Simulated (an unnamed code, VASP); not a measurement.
## CaHg2: VASP beside the unnamed code

One calculation is typed for both programs; each brings its own data sets. How far apart do they land? The cell is taken from a series of runs on this material, whose earlier steps may have relaxed, scaled, displaced or heated it; both programs get it as it stands.

Calculated with the unnamed code; plane waves, with VASP 6.6.1 beside it; PBEsol.

**1. Starting point**

It takes space group P6/mmm (No. 191, hexagonal). The conventional cell has a = 4.904 Å, b = 4.904 Å, c = 3.501 Å, α = 90.00°, β = 90.00°, γ = 120.00°. Nearest to Ca lie 12 Hg at 3.33 Å and 2 Ca at 3.50 Å. Nearest to Hg lie 3 Hg at 2.83 Å and 6 Ca at 3.33 Å. Farther neighbours are not listed.

As a file:

```xyz
3
Lattice="4.9044 0.0000 0.0000 -2.4522 4.2473 0.0000 0.0000 0.0000 3.5013" Properties=species:S:1:pos:R:3 pbc="T T T"
Ca    0.0000    0.0000    0.0000
Hg    0.0000    2.8315    1.7507
Hg    2.4522    1.4158    1.7507
```

**2. VASP: relaxation of cell and atoms, PBEsol**

The relaxed volume is the usual yardstick between codes: in a stiff, nearly cubic crystal its relative difference is about their pressure difference at one cell divided by the bulk modulus.

Lines of VASP's logs that name or quote its potential files are left out.

INCAR reads:

```
PREC = Accurate
ENCUT = 600
EDIFF = 1E-6
ISMEAR = 1
SIGMA = 0.2
LREAL = F
LASPH = T
NELM = 60
ALGO = Normal
ISIF = 3
LWAVE = F
LCHARG = F
GGA = PS
IBRION = 2
NSW = 80
EDIFFG = -0.001
```

POSCAR reads:

```
CaHg2
1.0
    4.9043505188      0.0000000000      0.0000000000
   -2.4521752594      4.2472921383      0.0000000000
    0.0000000000      0.0000000000      3.5013233728
Ca Hg
1 2
Direct
    0.0000000000      0.0000000000      0.0000000000
    0.3333333333      0.6666666667      0.5000000000
    0.6666666667      0.3333333333      0.5000000000
```

KPOINTS reads:

```
Automatic mesh
0
Gamma
  6 6 8
```

Potentials, in the order of the species: Ca_sv and Hg (PBE family, release 64).

Launch:

```sh
$ mpirun -np 1 vasp_std > vasp.out
```

Numbers of over 12 decimals in the logs are rounded to 6 here.

Output:

```text
[banner, memory and clock lines left out]
POSCAR found type information on POSCAR CaHg
 POSCAR found :  2 types and       3 ions
|                                                                             |
|                                                                             |
|     You enforced a specific xc type in the INCAR file but a different       |
|     [... a line on the potential file left out ...]
|     I HOPE YOU KNOW WHAT YOU ARE DOING!                                     |
|                                                                             |

 LDA part: xc-table for (Slater+PW92), standard interpolation
 POSCAR, INCAR and KPOINTS ok, starting setup
 FFT: planning ... GRIDC
 FFT: planning ... GRID_SOFT
 FFT: planning ... GRID
 WAVECAR not read
 entering main loop
N       E                     dE             d eps       ncg     rms          rms(c)
DAV:   1     0.311901998902E+03    0.31190E+03   -0.18812E+04  1470   0.177E+03
DAV:   2     0.746651027940E+01   -0.30444E+03   -0.29313E+03  1495   0.435E+02
DAV:   3    -0.517566490289E+01   -0.12642E+02   -0.12466E+02  2022   0.894E+01
DAV:   4    -0.557053750426E+01   -0.39487E+00   -0.39423E+00  2207   0.116E+01
DAV:   5    -0.557495593732E+01   -0.44184E-02   -0.44183E-02  1851   0.118E+00    0.621E+00
DAV:   6    -0.490505702292E+01    0.66990E+00   -0.26231E+00  1842   0.138E+01    0.472E+00
DAV:   7    -0.489485328886E+01    0.10204E-01   -0.17801E-01  1819   0.266E+00    0.269E+00
DAV:   8    -0.488727336816E+01    0.75799E-02   -0.23339E-02  1931   0.148E+00    0.146E-01
DAV:   9    -0.488699185122E+01    0.28152E-03   -0.14962E-03  1908   0.339E-01    0.307E-02
DAV:  10    -0.488696628413E+01    0.25567E-04   -0.13088E-04  1991   0.737E-02    0.137E-02
DAV:  11    -0.488697027006E+01   -0.39859E-05   -0.11401E-05  2006   0.196E-02    0.520E-03
DAV:  12    -0.488697105577E+01   -0.78571E-06   -0.92974E-07  1136   0.694E-03
   1 F= -.48869711E+01 E0= -.48852154E+01  d E =-.488697E+01
[... from here on, the cycles between the ionic steps are left out ...]
   2 F= -.48871289E+01 E0= -.48853208E+01  d E =-.157830E-03
   3 F= -.48871413E+01 E0= -.48853400E+01  d E =-.170234E-03
   4 F= -.48871444E+01 E0= -.48853473E+01  d E =-.173307E-03
   5 F= -.48871355E+01 E0= -.48853494E+01  d E =-.164443E-03
   6 F= -.48871454E+01 E0= -.48853518E+01  d E =-.174351E-03
   7 F= -.48871454E+01 E0= -.48853510E+01  d E =-.174351E-03
   8 F= -.48871455E+01 E0= -.48853502E+01  d E =-.174485E-03
   9 F= -.48871476E+01 E0= -.48853536E+01  d E =-.205714E-05
  10 F= -.48871502E+01 E0= -.48853625E+01  d E =-.461924E-05
       N       E                     dE             d eps       ncg     rms          rms(c)
DAV:   1    -0.488716736474E+01   -0.16820E-04   -0.64269E-04  1490   0.217E-01    0.252E-02
DAV:   2    -0.488715268875E+01    0.14676E-04   -0.30493E-05  1701   0.564E-02    0.103E-02
DAV:   3    -0.488714973952E+01    0.29492E-05   -0.47455E-06  1566   0.173E-02    0.589E-03
DAV:   4    -0.488714952476E+01    0.21476E-06   -0.99797E-07   945   0.844E-03
  11 F= -.48871495E+01 E0= -.48853590E+01  d E =-.398382E-05
[... lines that VASP prints between these steps are left out, but for these:]
 ZBRENT: interpolating
 ZBRENT: interpolating
 ZBRENT: interpolating
 ZBRENT: interpolating
 ZBRENT: bisectioning
 ZBRENT: accuracy reached
 ZBRENT: can't locate minimum, use default step
 ZBRENT: interpolating
 reached required accuracy - stopping structural energy minimisation
```

Hardware: 1 MPI rank of an x86-64 processor (model not recorded), shared host.

Parts of OUTCAR (step 2):

```text
 ion  position               nearest neighbor table
   1  0.000  0.000  0.000-   2 3.33   3 3.33   2 3.33   3 3.33   2 3.33   2 3.33   3 3.33   3 3.33
                             3 3.33   3 3.33   2 3.33   2 3.33
   2  0.333  0.667  0.500-   3 2.83   3 2.83   3 2.83   1 3.33   1 3.33   1 3.33   1 3.33   1 3.33
                             1 3.33
   3  0.667  0.333  0.500-   2 2.83   2 2.83   2 2.83   1 3.33   1 3.33   1 3.33   1 3.33   1 3.33
                             1 3.33

----------------------------------------------------------------------------------------

  volume of cell :      72.9333

  direct lattice vectors                    reciprocal lattice vectors
     4.904350519  0.000000000  0.000000000     0.203900597  0.117722065  0.000000000
    -2.452175259  4.247292138  0.000000000     0.000000000  0.235444129  0.000000000
     0.000000000  0.000000000  3.501323373     0.000000000  0.000000000  0.285606296

 Following reciprocal coordinates:
            Coordinates               Weight
  0.000000  0.000000  0.000000      1.000000
  0.166667  0.000000  0.000000      6.000000
  0.333333  0.000000  0.000000      6.000000
  0.500000  0.000000  0.000000      3.000000
  0.166667  0.166667  0.000000      6.000000
  0.333333  0.166667  0.000000     12.000000
  0.333333  0.333333  0.000000      2.000000
  0.000000  0.000000  0.125000      2.000000
  0.166667  0.000000  0.125000     12.000000
  0.333333  0.000000  0.125000     12.000000
  0.500000  0.000000  0.125000      6.000000
  0.166667  0.166667  0.125000     12.000000
  0.333333  0.166667  0.125000     24.000000
  0.333333  0.333333  0.125000      4.000000
  0.000000  0.000000  0.250000      2.000000
  0.166667  0.000000  0.250000     12.000000
  0.333333  0.000000  0.250000     12.000000
  0.500000  0.000000  0.250000      6.000000
  0.166667  0.166667  0.250000     12.000000
  0.333333  0.166667  0.250000     24.000000
  0.333333  0.333333  0.250000      4.000000
[...]
6      -4.2643      2.00000
      7      -4.2643      2.00000
      8      -4.1265      2.00000
      9      -4.1265      2.00000
     10      -3.8843      2.00000
     11      -3.8843      2.00000
     12      -3.6313      2.00000
     13      -3.3712      2.00000
     14      -3.3712      2.00000
     15      -3.3397      2.00000
     16       3.7589     -0.02239
     17       4.2564     -0.00000
     18       4.3840     -0.00000
     19       4.3840     -0.00000
     20       6.0235     -0.00000
     21       6.0235     -0.00000

 k-point    16 :       0.1667    0.0000    0.2500
  band No.  band energies     occupation
      1     -37.8813      2.00000
      2     -19.0232      2.00000
      3     -18.9714      2.00000
      4     -18.9691      2.00000
      5      -5.0003      2.00000
      6      -4.4128      2.00000
      7      -4.4057      2.00000
      8      -4.2280      2.00000
      9      -4.1906      2.00000
     10      -3.6821      2.00000
     11      -3.6004      2.00000
     12      -3.5755      2.00000
     13      -3.3415      2.00000
     14      -3.3400      2.00000
     15      -3.2588      2.00000
     16       2.1971      2.00000
     17       3.9558     -0.00037
     18       3.9649     -0.00029
     19       5.3294     -0.00000
     20       6.2170     -0.00000
     21       6.5251     -0.00000

 k-point    17 :       0.3333    0.0000    0.2500
  band No.  band energies     occupation
      1     -37.8811      2.00000
      2     -19.0219      2.00000
      3     -18.9775      2.00000
      4     -18.9705      2.00000
      5      -4.8613      2.00000
      6      -4.6079      2.00000
      7      -4.5607      2.00000
      8      -4.2772      2.00000
      9      -4.1651      2.00000
     10      -3.6723      2.00000
     11      -3.5314      2.00000
     12      -3.3001      2.00000
     13      -3.2984      2.00000
     14      -3.1823      2.00000
     15      -2.6578      2.00000
     16       0.2307      2.00000
     17       3.2757      1.76710
     18       4.4799     -0.00000
     19       4.8316     -0.00000
     20       6.5516     -0.00000
     21       6.9662     -0.00000

 k-point    18 :       0.5000    0.0000    0.2500
  band No.  band energies     occupation
      1     -37.8810      2.00000
      2     -19.0213      2.00000
      3     -18.9805      2.00000
      4     -18.9712      2.00000
      5      -4.8713      2.00000
      6      -4.6773      2.00000
      7      -4.5371      2.00000
      8      -4.2970      2.00000
      9      -4.1531      2.00000
     10      -3.6744      2.00000
     11      -3.5439      2.00000
     12      -3.2727      2.00000
     13      -3.2702      2.00000
     14      -3.0162      2.00000
     15      -1.7395      2.00000
     16      -1.1544      2.00000
     17       2.9664      2.01259
     18       4.5058     -0.00000
     19       5.0687     -0.00000
     20       6.4628     -0.00000
     21       6.7444     -0.00000

 [... further k-points ...]

------------------------ aborting loop because EDIFF is reached ----------------------------------------

  FORCE on cell =-STRESS in cart. coord.  units (eV):
  Direction    XX          YY          ZZ          XY          YZ          ZX
  --------------------------------------------------------------------------------------
  augment    97.83304    97.83304    98.61480     0.00000    -0.00000     0.00000
  -------------------------------------------------------------------------------------
  Total       -0.0021689     -0.0021689     -0.0014597      0.0000000      0.0000000      0.0000000
  in kB       -0.0474695     -0.0474695     -0.0319464      0.0000000      0.0000000      0.0000000
  external PRESSURE =      -0.0422952 kB  Pullay stress =       0.0000000 kB

 VOLUME and BASIS-vectors are now :
 -----------------------------------------------------------------------------
  energy-cutoff  :      600.00
  volume of cell :       73.21
      direct lattice vectors                 reciprocal lattice vectors
     4.910650704 -0.000000000  0.000000000     0.203639000  0.117571032  0.000000000
    -2.455325352  4.252748259 -0.000000000     0.000000000  0.235142063  0.000000000
    -0.000000000 -0.000000000  3.505371709    -0.000000000  0.000000000  0.285276451

 POSITION                                       TOTAL-FORCE (eV/Angst)
 -----------------------------------------------------------------------------------
      0.00000      0.00000      0.00000         0.000000      0.000000      0.000000
     -0.00000      2.83517      1.75269        -0.000000      0.000000      0.000000
      2.45533      1.41758      1.75269         0.000000     -0.000000     -0.000000
 -----------------------------------------------------------------------------------
    total drift:                                0.000000     -0.000000      0.000000

  FREE ENERGIE OF THE ION-ELECTRON SYSTEM (eV)
  ---------------------------------------------------
  free  energy   TOTEN  =        -4.8871495248 eV

  energy  without entropy=       -4.8817780705  energy(sigma->0) =       -4.88535904

 reached required accuracy - stopping structural energy minimisation

[... 6 further parts left out ...]
```

CONTCAR:

```
CaHg2
   1.00000000000000
     4.9106507038092211   -0.0000000000000000    0.0000000000000000
    -2.4553253519046105    4.2527482585663563   -0.0000000000000000
    -0.0000000000000000   -0.0000000000000000    3.5053717090157406
  Ca              Hg
     1     2
Direct
     0.0000000000000000    0.0000000000000000    0.0000000000000000
     0.3333333332999970    0.6666666667000030    0.5000000000000000
     0.6666666667000030    0.3333333332999970    0.5000000000000000
```

[end of part 1 of 2]

[Lines on the potential files, build, host, timing and source positions are cut from VASP's logs without a mark.]

[Logs are printed without paths, hosts, clocks, repeated set-up lines and the standing remarks that a program may print on its own settings, such as how far it seeks lower states.]

[Hosts, paths, dates, database ids (printed as entryN), source tags and the programs' standing remarks are cut or masked in the printed files.]

[VASP runs that did not converge can be left out without a line of their own.]
